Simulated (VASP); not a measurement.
# AgBr: band edges, masses and strain, part 6 of 6

Aim: the gap of AgBr, the masses at its band edges and their response to strain. The start is a computed cell from the Materials Project.

VASP 6.6.1, plane waves and PAW; the level of theory is named at each step.

So far. Step 12 (Bands of the strained cell, strain hydrostatic 0.5 %): The run ends at a pressure of -4.00 GPa. Step 14 (Bands of the strained cell, strain along x -0.5 %): The run ends at a pressure of -3.51 GPa.

### 16. Bands of the strained cell, strain along x 0.5 %

Level of this step: LDA; plane waves and PAW (Ag, Br) (VASP).

The input, INCAR:

```
SYSTEM = AgBr
PREC = Accurate
ENCUT = 400
EDIFF = 1E-06
NELM = 100
ISMEAR = 0
SIGMA = 0.02
LREAL = .FALSE.
ALGO = Normal
GGA = CA
NBANDS = 21
LASPH = .TRUE.
LORBIT = 11
LWAVE = .FALSE.
LCHARG = .FALSE.
KPAR = 4
ISIF = 2
```

The input, POSCAR:

```
AgBr
1.0
    0.0000000000      3.1198960000      3.1198960000
    3.1354954800      0.0000000000      3.1198960000
    3.1354954800      3.1198960000      0.0000000000
Ag Br
1 1
Direct
    0.0000000000      0.0000000000      0.0000000000
    0.7500000000      0.7500000000      0.7500000000
```

The input, KPOINTS:

```
Automatic mesh
0
Gamma
8 8 8
0 0 0
```

The input, KPOINTS_OPT:

```
Line mode
16
Line-mode
Reciprocal
  0.00000000   0.00000000   0.00000000 GAMMA
 -0.50000000  -0.50000000   0.00000000 X

 -0.50000000  -0.50000000   0.00000000 X
 -0.74751863  -0.50000000  -0.24751863 Y

 -0.74751863  -0.50000000  -0.24751863 Y
 -0.74751863  -0.37375931  -0.37375931 S

 -0.74751863  -0.37375931  -0.37375931 S
  0.00000000   0.00000000   0.00000000 GAMMA

  0.00000000   0.00000000   0.00000000 GAMMA
  0.00000000   0.50000000   0.50000000 Z

  0.00000000   0.50000000   0.50000000 Z
 -0.25248137   0.37375931   0.37375931 S1

 -0.25248137   0.37375931   0.37375931 S1
 -0.50000000   0.00000000   0.00000000 N

 -0.50000000   0.00000000   0.00000000 N
 -0.50000000  -0.25000000   0.25000000 P

 -0.50000000  -0.25000000   0.25000000 P
 -0.25248137   0.24751863   0.50000000 Y1

 -0.25248137   0.24751863   0.50000000 Y1
  0.00000000   0.50000000   0.50000000 Z

 -0.50000000  -0.50000000   0.00000000 X
 -0.50000000  -0.25000000   0.25000000 P
```

The projector-augmented-wave data sets are Ag and Br (LDA family, release 64).

The run is started by

```sh
$ mpirun -np 4 vasp_std
```

The log of the run:

```text
[... set-up lines as in an earlier step ...]
 entering main loop
       N       E                     dE             d eps       ncg     rms          rms(c)
DAV:   1     0.849944480345E+02    0.84994E+02   -0.65975E+03  2574   0.588E+02
DAV:   2    -0.278499480244E+01   -0.87779E+02   -0.81309E+02  2828   0.159E+02
DAV:   3    -0.635672507742E+01   -0.35717E+01   -0.35474E+01  2956   0.318E+01
DAV:   4    -0.638243538355E+01   -0.25710E-01   -0.25707E-01  2796   0.293E+00
[...]
DAV:  10    -0.627250660005E+01   -0.53769E-05   -0.98692E-06  2919   0.348E-02    0.149E-02
DAV:  11    -0.627251008194E+01   -0.34819E-05   -0.46014E-06  2836   0.112E-02    0.407E-03
DAV:  12    -0.627250993691E+01    0.14503E-06   -0.18688E-07  1883   0.364E-03
   1 F= -.62725099E+01 E0= -.62725099E+01  d E =-.452152E-30
 Start KPOINTS_OPT (optional k-point list driver)
k-point batch [1-59\176]
       N       E                     dE             ncg
DAV:   1     0.238647990563E+04   -0.22800E+05     2606
DAV:   2    -0.266443288919E+04   -0.50509E+04     2904
DAV:   3    -0.286138840633E+04   -0.19696E+03     2951
DAV:   4    -0.286283111477E+04   -0.14427E+01     2866
DAV:   5    -0.286285011552E+04   -0.19001E-01     3015
DAV:   6    -0.286285052909E+04   -0.41356E-03     2886
DAV:   7    -0.286285053957E+04   -0.10487E-04     2990
DAV:   8    -0.286285053984E+04   -0.27121E-06     2105
[...]
k-point batch [119-176\176]
       N       E                     dE             ncg
DAV:   1     0.277580715310E+04   -0.29084E+05     2540
DAV:   2    -0.221377934538E+04   -0.49896E+04     2782
DAV:   3    -0.240445528623E+04   -0.19068E+03     2956
DAV:   4    -0.240585734613E+04   -0.14021E+01     2831
DAV:   5    -0.240587582762E+04   -0.18481E-01     2970
DAV:   6    -0.240587622707E+04   -0.39946E-03     2822
DAV:   7    -0.240587623719E+04   -0.10116E-04     2885
DAV:   8    -0.240587623746E+04   -0.26976E-06     2143
```

The job ended after 1.7 min (4 MPI ranks of AMD EPYC 7R43, shared host; peak memory 0.68 GiB; 6.6 min of CPU time).

From OUTCAR (step 16):

```text
  Total       -1.4467205     -1.4294410     -1.4294410     -0.0000000      0.0000000      0.0000000
  in kB      -37.9733406    -37.5197904    -37.5197904     -0.0000000      0.0000000      0.0000000
  external PRESSURE =     -37.6709738 kB  Pullay stress =       0.0000000 kB

 POSITION                                       TOTAL-FORCE (eV/Angst)
 -----------------------------------------------------------------------------------
      0.00000      0.00000      0.00000         0.000000      0.000000      0.000000
      4.70324      4.67984      4.67984        -0.000000     -0.000000     -0.000000
 -----------------------------------------------------------------------------------
    total drift:                               -0.000000     -0.000000     -0.000000

  FREE ENERGIE OF THE ION-ELECTRON SYSTEM (eV)
  ---------------------------------------------------
  free  energy   TOTEN  =        -6.2725099369 eV

  energy  without entropy=       -6.2725099369  energy(sigma->0) =       -6.27250994

[... 2 parts as in an earlier step ...]

[... 1 further part left out ...]
[key lines of the parts left out:]
E-fermi :   1.3271
```

The run ends at a pressure of -3.77 GPa.

### 17. Deformation of the gap

This step: gap under strain, LDA; plane waves and PAW (VASP 6.6.1).

The slopes are differences of the gaps above.

No new run; the numbers come from the runs before.

Linear strain along the axis, or along all three; slopes differ where strain splits an edge or moves it to another point. Gap under strain:

```csv
strain,gap at -0.5 % (eV),gap unstrained (eV),gap at +0.5 % (eV),slope under compression (eV per unit strain),slope under tension (eV per unit strain)
hydrostatic,0.7961,0.8122,0.8287,3.22,3.3
along x,0.8018,0.8122,0.8152,2.08,0.6
```

### 18. Orbitals for bands with HSE06

This step: PBE; plane waves and PAW (Ag, Br) (VASP 6.6.1).

The hybrid starts from PBE orbitals, which saves many expensive cycles.

The input, INCAR:

```
SYSTEM = AgBr
PREC = Accurate
ENCUT = 400
EDIFF = 1E-05
NELM = 100
ISMEAR = 0
SIGMA = 0.02
LREAL = .FALSE.
ALGO = Normal
GGA = PE
NBANDS = 15
LASPH = .TRUE.
LORBIT = 11
LWAVE = .TRUE.
LCHARG = .FALSE.
KPAR = 4
```

The input, POSCAR:

```
AgBr
1.0
    0.0000000000      3.1198960000      3.1198960000
    3.1198960000      0.0000000000      3.1198960000
    3.1198960000      3.1198960000      0.0000000000
Ag Br
1 1
Direct
    0.0000000000      0.0000000000      0.0000000000
    0.7500000000      0.7500000000      0.7500000000
```

The input, KPOINTS:

```
Automatic mesh
0
Gamma
4 4 4
0 0 0
```

The run is started by

```sh
$ mpirun -np 4 vasp_std
```

The log of the run:

```text
[banner, memory and clock lines left out]
running    4 mpi-ranks, on    1 nodes
 distrk:  each k-point on    1 cores,    4 groups
 distr:  one band on    1 cores,    1 groups

 POSCAR found type information on POSCAR AgBr
 POSCAR found :  2 types and       2 ions
|                                                                             |
|               ----> ADVICE to this user running VASP <----                  |
|                                                                             |
|     You enforced a specific xc type in the INCAR file but a different       |
|     [... a line on the potential file left out ...]
|     I HOPE YOU KNOW WHAT YOU ARE DOING!                                     |
|                                                                             |

 LDA part: xc-table for (Slater+PW92), standard interpolation
 POSCAR, INCAR and KPOINTS ok, starting setup
 FFT: planning ... GRIDC
 FFT: planning ... GRID_SOFT
 FFT: planning ... GRID
 WAVECAR not read
 entering main loop
       N       E                     dE             d eps       ncg     rms          rms(c)
DAV:   1     0.752058112245E+02    0.75206E+02   -0.71756E+03   264   0.831E+02
DAV:   2    -0.227730735016E+01   -0.77483E+02   -0.73976E+02   282   0.188E+02
DAV:   3    -0.511413450088E+01   -0.28368E+01   -0.28303E+01   303   0.368E+01
DAV:   4    -0.513366975426E+01   -0.19535E-01   -0.19534E-01   282   0.334E+00
DAV:   5    -0.513392736884E+01   -0.25761E-03   -0.25761E-03   345   0.369E-01    0.556E+00
DAV:   6    -0.505369990848E+01    0.80227E-01   -0.87191E-02   286   0.409E+00    0.368E+00
DAV:   7    -0.504741538480E+01    0.62845E-02   -0.75219E-02   282   0.186E+00    0.964E-01
DAV:   8    -0.504683968995E+01    0.57569E-03   -0.41357E-03   261   0.700E-01    0.228E-01
DAV:   9    -0.504702118263E+01   -0.18149E-03   -0.11085E-03   282   0.281E-01    0.322E-02
DAV:  10    -0.504708205795E+01   -0.60875E-04   -0.42139E-05   282   0.650E-02    0.218E-02
DAV:  11    -0.504711562018E+01   -0.33562E-04   -0.41568E-05   246   0.437E-02    0.725E-03
DAV:  12    -0.504711635117E+01   -0.73099E-06   -0.84486E-07   239   0.107E-02
   1 F= -.50471164E+01 E0= -.50471164E+01  d E =-.855716E-31
 writing wavefunctions
```

Run time: 9.2 s. Hardware: 4 MPI ranks; peak memory 0.51 GiB; 31 s of CPU time.

OUTCAR, selected parts (step 18):

```text
   k-points           NKPTS =      8   k-points in BZ     NKDIM =      8   number of bands    NBANDS=     15

   NELECT =      18.0000    total number of electrons

 E-fermi :   1.7054

 k-point     1 :       0.0000    0.0000    0.0000
  band No.  band energies     occupation
    ...
      5      -0.8677      2.00000
      6      -0.8677      2.00000
      7       1.5454      2.00000
      8       1.5454      2.00000
      9       1.5454      2.00000
     10       2.6405      0.00000
     11       8.7897      0.00000
     12       8.7897      0.00000
     13       8.7897      0.00000
     14      12.7372      0.00000
    ...

  Total        0.3434458      0.3434458      0.3434458     -0.0000000      0.0000000      0.0000000
  in kB        9.0597953      9.0597953      9.0597953     -0.0000000      0.0000000      0.0000000
  external PRESSURE =       9.0597953 kB  Pullay stress =       0.0000000 kB

  FREE ENERGIE OF THE ION-ELECTRON SYSTEM (eV)
  ---------------------------------------------------
  free  energy   TOTEN  =        -5.0471163512 eV

  energy  without entropy=       -5.0471163512  energy(sigma->0) =       -5.04711635

[... 7 parts as in an earlier step ...]

[... 10 further parts left out ...]
```

The PAW data sets were made with LDA, a small mismatch for this functional.

A gap read on the k-mesh alone can miss the band edges.

Numbers from this step:

```
bands                          : 15
irreducible k-points           : 8
symmetry operations            : 24
free energy (TOTEN)            : -5.047 eV
Fermi energy                   : 1.705 eV
pressure                       : 0.9060 GPa
gap on the k-mesh              : 1.095 eV
least direct gap on the k-mesh : 1.095 eV
```

At this level the gap is 1.10 eV on the k-mesh of the self-consistent run, which can miss the band edges.

### 19. Bands with HSE06

This step: HSE06; plane waves and PAW (Ag, Br) (VASP 6.6.1).

A quarter of screened exact exchange corrects much of the semilocal gap error; its cost forces a coarser mesh.

The input, INCAR:

```
SYSTEM = AgBr
PREC = Accurate
ENCUT = 400
EDIFF = 1E-06
NELM = 100
ISMEAR = 0
SIGMA = 0.02
LREAL = .FALSE.
ALGO = Normal
LHFCALC = .TRUE.
AEXX = 0.25
GGA = PE
HFSCREEN = 0.2
LASPH = .TRUE.
NBANDS = 15
PRECFOCK = Fast
LORBIT = 11
LWAVE = .FALSE.
LCHARG = .FALSE.
KPAR = 4
ISIF = 2
```

POSCAR is that of step 18.

KPOINTS is that of step 18.

The input, KPOINTS_OPT:

```
Line mode
8
Line-mode
Reciprocal
  0.00000000   0.00000000   0.00000000 GAMMA
  0.50000000   0.00000000   0.50000000 X

  0.50000000   0.00000000   0.50000000 X
  0.50000000   0.25000000   0.75000000 W

  0.50000000   0.25000000   0.75000000 W
  0.37500000   0.37500000   0.75000000 K

  0.37500000   0.37500000   0.75000000 K
  0.00000000   0.00000000   0.00000000 GAMMA

  0.00000000   0.00000000   0.00000000 GAMMA
  0.50000000   0.50000000   0.50000000 L

  0.50000000   0.50000000   0.50000000 L
  0.62500000   0.25000000   0.62500000 U

  0.62500000   0.25000000   0.62500000 U
  0.50000000   0.25000000   0.75000000 W

  0.50000000   0.25000000   0.75000000 W
  0.50000000   0.50000000   0.50000000 L

  0.50000000   0.50000000   0.50000000 L
  0.37500000   0.37500000   0.75000000 K

  0.62500000   0.25000000   0.62500000 U
  0.50000000   0.00000000   0.50000000 X
```

The WAVECAR or CHGCAR of an earlier step is read.

The run is started by

```sh
$ mpirun -np 4 vasp_std
```

The log of the run:

```text
[banner, memory and clock lines left out]
running    4 mpi-ranks, on    1 nodes
 distrk:  each k-point on    1 cores,    4 groups
 distr:  one band on    1 cores,    1 groups

 POSCAR found type information on POSCAR AgBr
 POSCAR found :  2 types and       2 ions
 [... a notice as in an earlier step ...]

 LDA part: xc-table for (Slater+PW92), standard interpolation
 found WAVECAR, reading the header
 POSCAR, INCAR and KPOINTS ok, starting setup
 FFT: planning ... GRIDC
 FFT: planning ... GRID_SOFT
 FFT: planning ... GRID
 reading WAVECAR
 the WAVECAR file was read successfully
 initial charge from wavefunction
 entering main loop
       N       E                     dE             d eps       ncg     rms          rms(c)
DAV:   1    -0.620276025362E+01   -0.62028E+01   -0.30820E-01   240   0.749E+00    0.117E+00
DAV:   2    -0.619980055723E+01    0.29597E-02   -0.64409E-02   261   0.316E+00    0.683E-01
DAV:   3    -0.619885941651E+01    0.94114E-03   -0.78734E-03   268   0.101E+00    0.468E-01
DAV:   4    -0.619881843668E+01    0.40980E-04   -0.44492E-04   275   0.169E-01    0.285E-01
DAV:   5    -0.619877910416E+01    0.39333E-04   -0.58071E-05   261   0.766E-02    0.169E-01
DAV:   6    -0.619877405361E+01    0.50505E-05   -0.20916E-05   261   0.333E-02    0.103E-01
DAV:   7    -0.619877354624E+01    0.50737E-06   -0.24320E-06   254   0.117E-02
   1 F= -.61987735E+01 E0= -.61987735E+01  d E =-.777605E-29
 Start KPOINTS_OPT (optional k-point list driver)
k-point batch [1-8\80]
       N       E                     dE             ncg
DAV:   1     0.401002647016E+03   -0.16222E+04      256
DAV:   2    -0.456616045488E+03   -0.85762E+03      275
DAV:   3    -0.498417956044E+03   -0.41802E+02      296
DAV:   4    -0.498937056074E+03   -0.51910E+00      310
DAV:   5    -0.498940274504E+03   -0.32184E-02      310
DAV:   6    -0.498940304498E+03   -0.29994E-04      296
DAV:   7    -0.498940304949E+03   -0.45105E-06      241
[...]
k-point batch [73-80\80]
       N       E                     dE             ncg
DAV:   1     0.355522733810E+03   -0.38072E+04      248
DAV:   2    -0.487717460049E+03   -0.84324E+03      282
DAV:   3    -0.528871257916E+03   -0.41154E+02      282
DAV:   4    -0.529356910593E+03   -0.48565E+00      338
DAV:   5    -0.529360542109E+03   -0.36315E-02      296
DAV:   6    -0.529360576605E+03   -0.34496E-04      296
DAV:   7    -0.529360577116E+03   -0.51089E-06      248
```

It took 14 min on 4 MPI ranks; peak memory 0.95 GiB.

Parts of OUTCAR (step 19):

```text
   k-points           NKPTS =      8   k-points in BZ     NKDIM =     64   number of bands    NBANDS=     15

   NELECT =      18.0000    total number of electrons

  exchange ACFDT corr.  =         0.00000000  see jH, gK, PRB 81, 115126

 E-fermi :   0.7695

 k-point     1 :       0.0000    0.0000    0.0000
  band No.  band energies     occupation
    ...
      5      -2.3072      2.00000
      6      -2.3072      2.00000
      7       0.6152      2.00000
      8       0.6152      2.00000
      9       0.6152      2.00000
     10       3.0536      0.00000
     11       9.3239      0.00000
     12       9.3239      0.00000
     13       9.3239      0.00000
     14      13.3810      0.00000
    ...

  Total        0.2365365      0.2365365      0.2365365      0.0000000      0.0000000      0.0000000
  in kB        6.2396238      6.2396238      6.2396238      0.0000000      0.0000000      0.0000000
  external PRESSURE =       6.2396238 kB  Pullay stress =       0.0000000 kB

 POSITION                                       TOTAL-FORCE (eV/Angst)
 -----------------------------------------------------------------------------------
      0.00000      0.00000      0.00000         0.000000      0.000000      0.000000
      4.67984      4.67984      4.67984        -0.000000     -0.000000     -0.000000
 -----------------------------------------------------------------------------------
    total drift:                               -0.000132     -0.000238     -0.000083

  FREE ENERGIE OF THE ION-ELECTRON SYSTEM (eV)
  ---------------------------------------------------
  free  energy   TOTEN  =        -6.1987735462 eV

  energy  without entropy=       -6.1987735462  energy(sigma->0) =       -6.19877355

[... 7 parts as in an earlier step ...]

[... 9 further parts left out ...]
```

The k-mesh is coarse for exact exchange; levels may shift by about 0.1 eV on a finer one.

This step gave:

| Item | Value |
| --- | --- |
| SCF cycles | 7 |
| free energy (TOTEN) | -6.199 eV |
| Fermi energy | 0.7695 eV |
| pressure | 0.6240 GPa |
| least gap on mesh and path | 2.438 eV |
| least direct gap on mesh and path | 2.438 eV |

Electronic bands along the path, in eV, zero at the valence-band top; v1 is the highest filled band, c1 the lowest empty one:

```csv
point,v4,v3,v2,v1,c1,c2,c3,c4
Γ,-2.92,0.00,0.00,0.00,2.44,8.71,8.71,8.71
0.43 of the way,-2.88,-1.01,-0.62,-0.62,4.13,7.32,9.58,9.58
X,-2.81,-2.28,-1.65,-1.65,5.57,6.39,9.93,11.95
0.43 of the way,-2.78,-2.46,-1.77,-1.52,5.98,6.57,9.76,10.57
W,-2.63,-2.61,-1.99,-1.39,6.88,7.10,8.66,9.44
0.43 of the way,-2.70,-2.64,-1.88,-1.36,6.62,6.96,9.01,9.72
K,-2.85,-2.67,-1.75,-1.30,6.19,6.92,9.47,10.64
0.57 of the way,-2.89,-1.37,-0.74,-0.26,4.21,7.81,8.78,9.25
Γ,-2.92,0.00,0.00,0.00,2.44,8.71,8.71,8.71
0.57 of the way,-2.92,-1.75,-0.39,-0.39,4.17,7.84,9.15,9.15
L,-2.88,-2.79,-0.66,-0.66,4.72,8.31,9.08,9.08
0.43 of the way,-2.89,-2.73,-1.10,-0.83,5.39,7.80,8.84,9.49
U,-2.85,-2.67,-1.75,-1.30,6.19,6.92,9.47,10.64
0.43 of the way,-2.73,-2.66,-1.83,-1.34,6.45,6.94,9.20,9.89
W,-2.63,-2.61,-1.99,-1.39,6.88,7.10,8.66,9.44
0.57 of the way,-2.87,-2.72,-1.21,-0.90,5.58,7.71,8.67,9.71
L,-2.88,-2.79,-0.66,-0.66,4.72,8.31,9.08,9.08
0.43 of the way,-2.89,-2.73,-1.10,-0.83,5.39,7.80,8.84,9.49
K,-2.85,-2.67,-1.75,-1.30,6.19,6.92,9.47,10.64
jump to U,-2.85,-2.67,-1.75,-1.30,6.19,6.92,9.47,10.64
0.57 of the way,-2.81,-2.41,-1.69,-1.58,5.76,6.49,9.84,11.50
X,-2.81,-2.28,-1.65,-1.65,5.57,6.39,9.93,11.95
```

Of the projections kept (Ag, Br), the largest for each band there; the rest of the weight can lie on other orbitals:

```csv
point,v4,v3,v2,v1,c1,c2,c3,c4
Γ,Ag 1.00,Br 0.51,Br 0.51,Br 0.51,Ag 0.72,Ag 0.68,Ag 0.68,Ag 0.68
X,Ag 1.00,Ag 0.83,Ag 0.58,Ag 0.58,Ag 0.71,Ag 0.72,Br 0.74,Ag 0.56
W,Ag 0.99,Ag 0.90,Ag 0.54,Ag 0.68,Ag 0.63,Br 0.52,Ag 0.68,Br 0.72
K,Ag 0.89,Ag 0.98,Ag 0.69,Ag 0.56,Ag 0.72,Ag 0.57,Br 0.70,Ag 0.51
Γ,Ag 1.00,Br 0.51,Br 0.51,Br 0.51,Ag 0.72,Ag 0.68,Ag 0.68,Ag 0.68
L,Ag 1.00,Ag 0.99,Ag 0.51,Ag 0.51,Ag 0.75,Br 0.71,Ag 0.64,Ag 0.64
```

At this level the gap is 2.44 eV.

### 20. What came out

```json
{
 "gap, LDA": "0.812 eV",
 "gap with spin-orbit coupling": "0.741 eV",
 "gap, HSE06 without spin-orbit coupling": "2.44 eV",
 "electron masses, over edge bands and x, y, z, with spin-orbit coupling": "0.16 to 0.16 electron masses",
 "hole masses, over edge bands and x, y, z, with spin-orbit coupling": "1.0 to 1.1 electron masses",
 "mean electronic dielectric constant": "5.01"
}
```

**Reading.** In this F-43m structure, which need not be the stable phase, the LDA gap is 0.81 eV and direct. Spin-orbit coupling changes the gap by -0.07 eV. HSE06, on a coarser mesh, gives 2.44 eV, 1.63 eV more. The two step lengths give masses within 16 % of each other; the spread may come from bands that bend away from a parabola or from noise in the tiny energy differences of the short step. The strain series leaves spin-orbit coupling out, which changes how the degenerate top splits under uniaxial strain, so those slopes would differ with it. Stretching all axes by 0.5 % moves the gap by +16 meV. Where a small direct gap sets a mass, a semilocal functional that makes the gap too small makes the mass too light; phonons, excitons and temperature are left out.

[Lines on the potential files, build, host, timing and source positions are cut from VASP's logs without a mark.]

[Logs are printed without paths, hosts, clocks, repeated set-up lines and the standing remarks that a program may print on its own settings, such as how far it seeks lower states.]

[Hosts, paths, dates, database ids (printed as entryN), source tags and the programs' standing remarks are cut or masked in the printed files.]

[In band tables of VASP the shares of atoms and orbitals are scaled to a sum of 1 inside the atoms' spheres.]
